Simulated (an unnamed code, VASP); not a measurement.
**Ga48O73 (start site: O_i (6-fold void)) in two plane-wave programs**

One calculation is typed for both programs; each brings its own data sets. How far apart do they land? The cell is taken from a series of runs on this material, whose earlier steps may have relaxed, scaled, displaced or heated it; both programs get it as it stands.

Main program and level: unnamed code; plane waves, with VASP 6.6.1 beside it; r2SCAN.

## 1. Set-up

The cell holds 121 atoms: 48 Ga and 73 O. Its edges and angles: a = 12.253 Å, b = 9.117 Å, c = 11.616 Å, α = 90.0°, β = 103.8°, γ = 90.0°. It derives from Ga2O3 (Ga2O3 (C2/m)). Nearest the centre at fractional (0.678, 0.667, 0.380): O121 at 1.07 Å, Ga40 at 1.69 Å, Ga24 at 1.69 Å, O80 at 1.96 Å, O104 at 1.96 Å, O98 at 2.09 Å, Ga36 at 2.57 Å, O108 at 2.75 Å.

## 2. VASP: single point, r2SCAN

A single point takes one fixed geometry, so differences don't come from the geometry; what else differs is listed under the comparison.

Lines of VASP's logs that name or quote its potential files are left out.

The input, INCAR:

```
SYSTEM = Ga48O73
PREC = Accurate
ENCUT = 580
EDIFF = 1E-06
NELM = 120
ISMEAR = -1
SIGMA = 0.01
LREAL = Auto
ALGO = Normal
METAGGA = R2SCAN
LASPH = .TRUE.
NBANDS = 615
LORBIT = 11
LWAVE = .FALSE.
LCHARG = .FALSE.
ISIF = 2
ISYM = 0
GGA_COMPAT = .FALSE.
LMIXTAU = .TRUE.
```

The input, POSCAR:

```
Ga48O73
1.0
   12.2531908311      0.0000000000     -0.0052300931
    0.0000000000      9.1168828725      0.0000000000
   -2.7669245884      0.0000000000     11.2819048424
Ga O
48 73
Direct
    0.3526246039      0.9976087548      0.3423418855
    0.8448158634      0.1666631987      0.3422972562
[... 1 atom line left out ...]
    0.6601242519      0.9995801508      0.1589656096
[... 7 atom lines left out ...]
    0.6495934129      0.0062441426      0.6663690947
[... 1 atom line left out ...]
    0.9042168377      0.9986654484      0.6026863670
[... 3 atom lines left out ...]
    0.8496362234      0.4970310311      0.3339867757
[... 1 atom line left out ...]
    0.6601292403      0.3337324663      0.1589733695
    0.4110522112      0.5009184701      0.1020488219
[... 2 atom lines left out ...]
    0.6108625577      0.5132846666      0.4069187243
[... 3 atom lines left out ...]
    0.6495919525      0.3270542178      0.6663700861
[... 1 atom line left out ...]
    0.9042142055      0.3346453802      0.6026883873
[... 2 atom lines left out ...]
    0.3452281557      0.6666547792      0.3458295071
    0.8496516930      0.8363014454      0.3339775624
[... 1 atom line left out ...]
    0.6620854766      0.6666585811      0.1556313716
    0.4110479531      0.8323928327      0.1020453049
[... 2 atom lines left out ...]
    0.6108828156      0.8199924717      0.4069217945
[... 3 atom lines left out ...]
    0.6546676186      0.6666428625      0.6511617588
[... 1 atom line left out ...]
    0.8810022088      0.6666473170      0.5782720069
[... 3 atom lines left out ...]
    0.5136347248      0.9931081429      0.3712875504
    0.4969545640      0.9994868663      0.1249569717
[... 2 atom lines left out ...]
    0.8300545975      0.0039885071      0.2151241736
[... 5 atom lines left out ...]
    0.8362047162      0.9975261104      0.4429718363
[... 12 atom lines left out ...]
    0.0117851175      0.4833041580      0.3496783447
    0.5136329951      0.3401709605      0.3712680430
    0.4969588781      0.3338257759      0.1249444884
[... 1 atom line left out ...]
    0.3296384701      0.5011901096      0.2181544476
    0.8300547572      0.3292879079      0.2151318752
[... 1 atom line left out ...]
    0.6802839883      0.4971629530      0.2768454655
[... 1 atom line left out ...]
    0.6636963625      0.4986623512      0.0532512406
    0.3374048569      0.4980707002      0.4462196543
    0.8362058566      0.3357970201      0.4429720811
[... 3 atom lines left out ...]
    0.9843122616      0.5048874507      0.6252687491
[... 5 atom lines left out ...]
    0.6402685152      0.4845225224      0.5681055918
[... 2 atom lines left out ...]
    0.0118118464      0.8500158236      0.3496811830
    0.5056278099      0.6666471871      0.3708911558
    0.4985015039      0.6666605798      0.1260143785
[... 1 atom line left out ...]
    0.3296361011      0.8320814133      0.2181606287
    0.8285324904      0.6666469846      0.2068441247
[... 1 atom line left out ...]
    0.6802894856      0.8361807242      0.2768532036
[... 1 atom line left out ...]
    0.6636913778      0.8346436037      0.0532435125
    0.3373741889      0.8352377872      0.4462183786
    0.9085315678      0.6666858087      0.4262671512
[... 2 atom lines left out ...]
    0.4915110928      0.6666723078      0.6356345578
    0.9843085517      0.8284195192      0.6252924051
[... 1 atom line left out ...]
    0.8188368850      0.6666306282      0.7161890674
[... 3 atom lines left out ...]
    0.6403710923      0.8487672592      0.5681134054
[... 2 atom lines left out ...]
    0.7286594963      0.6666090398      0.4697661791
```

The input, KPOINTS:

```
Points of the shifted mesh
8
Reciprocal
 0.2500000000  0.2500000000  0.2500000000 1
 0.2500000000  0.2500000000  0.7500000000 1
 0.2500000000  0.7500000000  0.2500000000 1
 0.2500000000  0.7500000000  0.7500000000 1
 0.7500000000  0.2500000000  0.2500000000 1
 0.7500000000  0.2500000000  0.7500000000 1
 0.7500000000  0.7500000000  0.2500000000 1
 0.7500000000  0.7500000000  0.7500000000 1
```

Potentials, in the order of the species: Ga_d and O (PBE family, release 64).

Started as:

```sh
> export OMP_NUM_THREADS=3
> mpirun -np 1 vasp_std
```

The log of the run:

```text
[banner, memory and clock lines left out]
running    1 mpi-ranks, on    1 nodes
[...]
Offloading initialized ...    1 GPUs detected
[...]
|                                                                             |
|               ----> ADVICE to this user running VASP <----                  |
|                                                                             |
|     You enforced a specific xc type in the INCAR file but a different       |
|     [... a line on the potential file left out ...]
|     I HOPE YOU KNOW WHAT YOU ARE DOING!                                     |
|                                                                             |

 LDA part: xc-table for (None), standard interpolation
 POSCAR, INCAR and KPOINTS ok, starting setup
[...]
entering main loop
       N       E                     dE             d eps       ncg     rms          rms(c)
DAV:   1     0.265661785027E+05    0.26566E+05   -0.37891E+05  9840   0.349E+03
DAV:   2     0.548820488919E+04   -0.21078E+05   -0.20068E+05  9840   0.105E+03
DAV:   3    -0.648133541264E+03   -0.61363E+04   -0.58273E+04 12232   0.389E+02
DAV:   4    -0.148171572423E+04   -0.83358E+03   -0.81569E+03 11664   0.148E+02
[...]
DAV:  25    -0.122959880481E+04    0.59250E-05   -0.13105E-05 11416   0.130E-02    0.152E-02
DAV:  26    -0.122959879986E+04    0.49521E-05   -0.37658E-06  6080   0.119E-02    0.310E-03
DAV:  27    -0.122959879927E+04    0.58761E-06   -0.18706E-06  5560   0.980E-03
   1 F= -.12295988E+04 E0= -.12295896E+04  d E =-.184362E-01
```

From OUTCAR (step 2):

```text
  FREE ENERGIE OF THE ION-ELECTRON SYSTEM (eV)
  ---------------------------------------------------
  free  energy   TOTEN  =     -1229.5987992746 eV

  energy  without entropy=    -1229.5803631129  energy(sigma->0) =    -1229.58958119
```

The run ends at a pressure of 2.97 GPa, with forces up to 1.6 eV/Å.

## 3. The unnamed code: single point, r2SCAN

The unnamed code runs on its PAW soft_1 files.

The same cell, functional, mesh and smearing now go to the unnamed code.

The input, input.yaml:

```yaml
crystal:
  checkpoint: "../qm2.relax.run"
  host: checkpoint
basis:
  ecutwfc: 500
  xc_grid: 2
hamiltonian:
  xc: r2scan
  pseudopotentials: { kind: paw, paw: { folder: soft_1 } }
kpoints:
  mp_grid: { grid: [2, 2, 2], shift: [0.5, 0.5, 0.5] }
scf:
  occupations: { method: fermi_dirac, width: 0.01 }
  max_iter: 60
output:
  forces: true
  eigenvalues: true
  charged_corrections: { defect_position: [0.677995, 0.666667, 0.38046] }
checkpoint:
  read: "../qm2.relax.run"
  write: "../qm2.point_neutral.run"
  compress: false
  write_wavefunctions: false
  write_every: 100000
```

Started as:

```sh
> dft run input.yaml --threads 32 --pin off --max-ram 56524MiB --backend cuda --events-out ev --progress --plain --runs-dir out --max-vram 78GiB
```

The log of the run:

```text
checkpoint.read: the saved state was converged at a total charge of -2 e, and this run's is 0 e: a saved density that it takes is scaled to its electron count
crystal.checkpoint: the structure is that of <dir>, a `relax` run, at its step 10: its result, under r2scan at a charge of -2 e; 121 atoms read, 0 with a starting moment; this deck's charge is 0 e; cr [...]
Engine: dft, aarch64-unknown-linux-gnu
[...]
Pseudopotential: Ga, paw, valence charge 13, recommended cutoff 500 eV (meta_gga), soft_1/Ga.paw
Pseudopotential: O, paw, valence charge 6, recommended cutoff 500 eV (meta_gga), soft_1/O.paw
Functional definition: r2SCAN
[...]
Crystal: 121 atoms, lattice volume = 1260.180 Å³
Basis set: ecut = 500 eV, 32007 PW (Γ), exchange–correlation on 180×144×180 points (8 copies of the dense FFT grid, shifted against one another)
[...]
preconditioner: auto → LDOS  [insulator: Δε(μ)=0.034 eV  Ē_g=18.861 eV  σ=0.010 eV  W_gap=0.70  n_scr=386 (ndim 8)  ℏωp=34.1 eV  f_vac=0.019  D(μ)=46.68/eV (n_scr^D=364)  ε∞_Penn≈4.3  β→1.0]
[...]
automatic band count: iteration 3 solves 615 bands in place of 652: the levels show a gap, and the empty bands left out lie too high to hold charge; the band table lists the bands solved (type scf.n_e [...]
SCF iter   4: F=—  HF=-223494.615809 eV  |F-HF|=—  |Δ(HF+E_count)|=   2.88e-1  Δρ=8.65e-3  dr2=1.62e0  dr2_τ=3.82e-2  ethr=3.59e-4  ⟨swp⟩=4.0  Hψ=5112  notcnv=0  defer=174
automatic band count: iteration 4 solves 652 bands in place of 615: the levels no longer show a gap clear of their residuals, so the SCF keeps every band
SCF iter   5: F=—  HF=-223494.519947 eV  |F-HF|=—  |Δ(HF+E_count)|=   9.59e-2  Δρ=3.63e-3  dr2=2.73e-1  dr2_τ=9.37e-3  ethr=1.53e-4  ⟨swp⟩=1.0  Hψ=3000  notcnv=0  defer=458
[...]
SCF 1 converged in 26 iterations: F = -223494.491917 eV  dr2 = 8.28e-8
[...]
SCF converged after 26 iterations
[...]
```

The job ended after 6.7 s (1 × NVIDIA GB200 (shared by up to 2 runs) with 32 threads of Arm Neoverse V2, shared host; peak memory 1.8 GiB).

## 4. Comparison

Known differences besides the potentials themselves: VASP keeps PBE cores, the unnamed code makes them for the functional; the cutoff is 500 eV in the unnamed code and 580 eV in VASP (PREC = Accurate, projectors in real space). Total energies have different zeros and are not compared.

Both answers:

```csv
quantity,unnamed code,VASP,difference
gap on the k mesh (eV),0.028,0.029,0.000
```

Forces on 10 of the 121 atoms, those with the largest forces and the largest differences (eV/Å; atoms numbered as in POSCAR):

```csv
atom,"unnamed code x, y, z","VASP x, y, z"
Ga24,"-0.662, -0.825, -0.890","-0.655, -0.887, -0.932"
Ga40,"-0.663, 0.825, -0.889","-0.656, 0.887, -0.931"
Ga44,"-0.560, 0.001, 1.214","-0.559, 0.001, 1.278"
Ga46,"0.861, 0.001, 1.345","0.828, 0.000, 1.378"
O73,"-0.322, 0.504, -0.062","-0.396, 0.513, -0.139"
O94,"0.300, 0.748, -0.627","0.313, 0.758, -0.637"
O97,"-0.323, -0.503, -0.063","-0.396, -0.511, -0.140"
O108,"-1.244, -0.002, 0.197","-1.177, -0.002, 0.200"
O111,"0.323, -0.001, -0.028","0.420, -0.001, 0.019"
O118,"0.298, -0.746, -0.627","0.311, -0.757, -0.637"
```

The forces differ by 39 meV/Å r.m.s., which is 15.1 % of the r.m.s. force of 0.261 eV/Å (both taken over all components). A gap on the mesh is an upper bound, since the band edges may lie between its points.

## 5. Results

```yaml
r_m_s_force_difference_single_point_r2scan: 15 % of the r.m.s. force
```

What this shows: The r.m.s. force difference is 15 % of the r.m.s. force (single point, r2SCAN), beyond the 3 % picked in this series as the mark of a large difference. What causes the difference of the single point, r2SCAN pair stays open here. Such differences can come from data sets, numerical settings and the points named under the comparisons, not from the functional's error against experiment.

[Lines on the potential files, build, host, timing and source positions are cut from VASP's logs without a mark.]

[Logs are printed without paths, hosts, clocks, repeated set-up lines and the standing remarks that a program may print on its own settings, such as how far it seeks lower states.]

[Hosts, paths, dates, database ids (printed as entryN), source tags and the programs' standing remarks are cut or masked in the printed files.]

[VASP runs that did not converge can be left out without a line of their own.]
